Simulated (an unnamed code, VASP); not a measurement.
# AlRu: VASP beside the unnamed code, part 2 of 2

One calculation is typed for both programs; each brings its own data sets. How far apart do they land? The cell is taken from a series of runs on this material, whose earlier steps may have relaxed, scaled, displaced or heated it; both programs get it as it stands.

VASP 6.6.1 and the unnamed code.

So far: The starting structure; VASP: zone-centre phonons, PBEsol.

### 3. The unnamed code: zone-centre phonons, PBEsol

Level of this step: the unnamed code beside VASP: Kohn-Sham DFT, plane waves, PBEsol (unnamed code).

The unnamed code runs on its PAW soft_1 files.

The same cell, functional, mesh and smearing now go to the unnamed code, which takes its cutoff from its data sets.

Contents of input.yaml:

```yaml
crystal:
  lattice:
    - [3.0355265767, 0.0, 0.0]
    - [0.0, 3.0355265767, 0.0]
    - [0.0, 0.0, 2.9223600902]
  atoms:
    - { symbol: Al, position: [0.0, 0.0, 0.0] }
    - { symbol: Ru, position: [0.5, 0.5, 0.5] }
kpoints:
  mp_grid: { grid: [16, 16, 16] }
hamiltonian:
  xc: pbesol
  pseudopotentials: { kind: paw, paw: { folder: soft_1 }, xc_functional: pbe }
scf:
  occupations: { method: methfessel_paxton, width: 0.2 }
output:
  eigenvalues: true
phonons:
  method: dfpt
```

Command:

```sh
dft run input.yaml --threads 4 --pin off --max-ram 10240MiB --backend cpu --events-out ev --progress --plain --runs-dir out
```

Numbers of over 12 decimals in the logs are rounded to 6 here.

Log:

```text
zone centre: on kpoints.mp_grid the ground state, and the responses unless they are solved on pairs of k-points, stand on 729 of the mesh's 4096 k-points, reduced under 8 symmetry operations, with k and −k counted as one. Each operation leaves every solved displacement unchanged or reverses it
Engine: dft, aarch64-unknown-linux-gnu
Pseudopotentials: kind: paw
Pseudopotential: Al, paw, valence charge 3, recommended cutoff 420 eV (normal), soft_1/Al.paw
Pseudopotential: Ru, paw, valence charge 16, recommended cutoff 420 eV (normal), soft_1/Ru.paw
Functional definition: PBEsol
  exchange = pbesol_x
  correlation = pbesol_c
Crystal: 2 atoms, lattice volume = 26.928 Å³
Basis set: ecut = 420 eV, 505 PW (Γ), exchange–correlation on 48×48×40 points (8 copies of the dense FFT grid, shifted against one another)
Bands: 14, of which v1, the nominal top of the filled ones, is band 10 counted from 1 (9 counted from 0)
Symmetry: 16 space group operations
k-points: 729 of 4096 (irreducible under 8 space group operations)
Non-local potential: Al, projectors of the file, l = 0: 2, l = 1: 2, l = 2: 1
Non-local potential: Ru, projectors of the file, l = 0: 3, l = 1: 2, l = 2: 2, l = 3: 1
PAW form: soft (Blöchl's): semilocal exchange-correlation on the pseudo side does not see the compensation charge
PAW frozen core: Al, regenerated for the run's functional, and the local potential with it (the file was generated under x = pbe(κ = 0.804, μ = 0.219515), c = pbe(β = 0.066725))
PAW frozen core: Ru, regenerated for the run's functional, and the local potential with it (the file was generated under x = pbe(κ = 0.804, μ = 0.219515), c = pbe(β = 0.066725))
PAW one-centre angular grid: Al, 110 points (default); XC on 64 Gauss nodes
PAW one-centre angular grid: Ru, 590 points (default); XC on 64 Gauss nodes
Initial density: superposition of atomic densities (chi_scale 0.1, normalization cell, long waves kept (reshape's long-wave potential 0.00 eV rms))
Initial wavefunctions: pseudopotential atomic-orbital guess
Functional: x = pbesol(κ = 0.804, μ = 0.123457), c = pbesol(β = 0.046)
SCF iter   1: F=—  HF=-6343.357506 eV  |F-HF|=—  |Δ(HF+E_count)|=         —  Δρ=1.16e-1  dr2=4.32e0  ethr=3.10e-3  ⟨swp⟩=4.8  Hψ=48119  notcnv=0
preconditioner: auto → none  [metal: Δε(μ)=0.005 eV  Ē_g=8.718 eV  σ=0.200 eV  W_gap=0.02  n_scr=6 (ndim 8)  ℏωp=23.7 eV  f_vac=0.000  D(μ)=1.46/eV (n_scr^D=18)  sad-step TF]
SCF iter   2: F=—  HF=-6342.696719 eV  |F-HF|=—  |Δ(HF+E_count)|=   6.61e-1  S|Δr|=    0.00e0  Δρ=6.88e-2  dr2=1.60e0  ethr=3.10e-3  ⟨swp⟩=3.0  Hψ=23834  notcnv=0  defer=54
SCF iter   3: F=—  HF=-6342.328315 eV  |F-HF|=—  |Δ(HF+E_count)|=   3.68e-1  S|Δr|=    0.00e0  Δρ=3.83e-3  dr2=3.88e-3  ethr=3.10e-3  ⟨swp⟩=2.2  Hψ=17254  notcnv=0  defer=54
SCF iter   4: F=—  HF=-6342.327740 eV  |F-HF|=—  |Δ(HF+E_count)|=   5.75e-4  S|Δr|=    0.00e0  Δρ=4.84e-4  dr2=1.28e-5  ethr=2.04e-5  ⟨swp⟩=1.6  Hψ=16973  notcnv=0  defer=54
SCF iter   5: F=—  HF=-6342.327752 eV  |F-HF|=—  |Δ(HF+E_count)|=   1.20e-5  S|Δr|=    0.00e0  Δρ=1.23e-4  dr2=3.16e-6  ethr=6.74e-8  ⟨swp⟩=2.0  Hψ=17050  notcnv=0  defer=54
SCF iter   6: F=—  HF=-6342.327751 eV  |F-HF|=—  |Δ(HF+E_count)|=   5.88e-7  S|Δr|=    0.00e0  Δρ=1.61e-5  dr2=6.44e-8  ethr=1.66e-8  ⟨swp⟩=2.1  Hψ=15797  notcnv=0  defer=54
SCF iter   7: F=—  HF=-6342.327750 eV  |F-HF|=—  |Δ(HF+E_count)|=   1.46e-6  S|Δr|=    0.00e0  Δρ=5.27e-6  dr2=5.73e-9  ethr=3.39e-10  ⟨swp⟩=2.7  Hψ=17549  notcnv=0  defer=54
SCF iter   8: F=-6342.327750 eV  HF=-6342.327750 eV  |F-HF|=9.09e-13  |Δ(HF+E_count)|=   1.97e-9  S|Δr|=    0.00e0  Δρ=2.02e-7  dr2=6.05e-12  ethr=1.00e-12  ⟨swp⟩=4.5  Hψ=51967  notcnv=0
the search or the solves at the SCF's close seem to have found levels that the self-consistency loop had missed (the run counts 1). By its estimate they hold under 1e-12 electrons; where the run keeps them, the occupations were computed again with them
SCF 1 converged in 8 iterations: F = -6342.327750 eV  dr2 = 6.05e-12
  greatest PAW one-centre occupation: 1.000 electrons in one spin orbital (limit 2), on the Ru atom at site 1 (counted from 0), in its partial waves of l = 0
DFPT response loops at Γ: preconditioner auto → Kerker (q_TF=auto, 2.574 Å⁻¹) (partly filled bands, converged f_vac=0.000); β = 1.00, the filter's whole step (`scf.mixing.beta` (0.50) is not read by the response loops under this deck's `scf.mixing.preconditioner`; to damp them name `kerker` or `kerker_dos`, under which they read `scf.mixing.beta`, and type it under 1.00, their step now; both keys bind the ground state too); Broyden in place of MSR1
SCF converged after 8 iterations
Stability not checked: this state was not tested for a lower state beside it, because cold or Methfessel-Paxton smearing, or corrected tetrahedra, fill the levels in a way that the test cannot read (fill_not_monotonic; see scf.lower_state_search)
Free energy (F): -6342.327750 eV
Harris-Foulkes:  -6342.327750 eV  (|F-HF|=9.09e-13)
Internal energy: -6342.326409 eV  (E = F + TS)
E sigma→0 (E₀):  -6342.327415 eV
Entropy (-TS):   -0.001341 eV (-0.671 meV/atom)
Fermi energy:    15.792479 eV
--- Per-component energies (eV) ---
  E_band       = -125.721704
  E_kinetic    = 487.558686
  E_local      = -1819.167556  (includes V_loc(G=0)·N_el)
  E_nonlocal   = 427.357834
  E_hartree    = 658.608576
  E_xc         = -208.018506
  E_vxc        = -245.832608  (∫ρ·V_xc dr)
  E_paw        = -3898.513621  (= ΣΔE_a)
  E_vpaw       = -292.855812  (= ΣTr[D̂ρ^β])
  E_aug_tail   = 0.000639  (compensation charges beyond the density's cutoff)
  E_ewald      = -1990.424898
  E_core_change = 0.272436  (= ΣΔE_core)
  E_smearing   = -0.001341  (= −TS)
  E_closure    = -0.000000  (closes the sum)
  Σ components = -6342.327750   (vs F -6342.327750, Δ=0.00e0)
--- Band table (eV; the first three rows and the last of 729) ---
  k-point 0: bands = [... 6 lower, 12.2084, 15.8029, 16.0504, 16.0504, 21.4241, 21.4241, 22.6002, 26.5503]
  k-point 1: bands = [... 6 lower, 12.2472, 15.8142, 15.9365, 15.9365, 21.5894, 21.5894, 22.1439, 26.5938]
  k-point 2: bands = [... 6 lower, 12.3465, 15.6406, 15.6406, 15.8466, 21.1647, 22.0400, 22.0400, 26.1428]
  k-point 728: bands = [... 6 lower, 11.2256, 17.2458, 17.5114, 18.3445, 19.7785, 19.7785, 20.0121, 23.9315]
--- Phonons (Γ-DFPT): 4 representative perturbations + reference, on 729 of 4096 k-points (Σ response iterations 12) ---
  k mesh reduced under 8 symmetry operations, with k and −k counted as one. Each operation leaves every solved displacement unchanged or reverses it
  ASR residual: 1.728e-4 → 0.000e0 eV/Å²; symmetrization residual: 1.191e-6 eV/Å²
  ASR residual per site (eV/Å²): 1.59e-5 1.73e-4
  Γ frequencies (cm⁻¹): 0.00 0.00 0.00 302.23 309.83 309.83
  non-analytic LO–TO correction: not included (Born effective charges unavailable; polar crystals: no LO–TO splitting at Γ)
```

The job ended after 28 s (4 threads of Arm Neoverse V1, shared host; peak memory 0.97 GiB).

### 4. Side by side

Known differences besides the potentials themselves: the data sets hold 19 valence electrons in the unnamed code (on its PAW soft_1 files) and 17 in VASP; the cutoff is 420 eV in the unnamed code and 500 eV in VASP; the unnamed code makes its cores anew for this functional, VASP keeps those of its PBE data sets. Total energies have different zeros and are not compared.

Compared:

| quantity | unnamed code | VASP | difference |
| --- | --- | --- | --- |
| optical mode 1 (cm⁻¹) | 302.2 | 303.7 | -0.49 % |
| optical mode 2 to 3 (cm⁻¹) | 309.8 | 311.5 | -0.52 % |

Modes are paired by rising frequency, not by their patterns, so a pair may set unlike modes beside each other; they are those without the splitting of longitudinal modes.

### 5. Outcome

- r.m.s. difference of the optical zone-centre modes, each program's sorted by frequency (zone-centre phonons, PBEsol): 1.6 cm⁻¹
- difference in optical mode 2 to 3 (zone-centre phonons, PBEsol): -0.5 %

**Reading.** The r.m.s. difference of the optical zone-centre modes, each program's sorted by frequency is 1.6 cm⁻¹ (zone-centre phonons, PBEsol). The data sets hold unlike numbers of valence electrons (19 in the unnamed code and 17 in VASP), so part of the differences may come from the potentials. Among the rows given in per cent, the largest difference of the zone-centre phonons, PBEsol pair is in optical mode 2 to 3, -0.5 %. How closely two codes agree says nothing of how well the functional describes the real material.

[Lines on the potential files, build, host, timing and source positions are cut from VASP's logs without a mark.]

[Logs are printed without paths, hosts, clocks, repeated set-up lines and the standing remarks that a program may print on its own settings, such as how far it seeks lower states.]

[Hosts, paths, dates, database ids (printed as entryN), source tags and the programs' standing remarks are cut or masked in the printed files.]

[VASP runs that did not converge can be left out without a line of their own.]
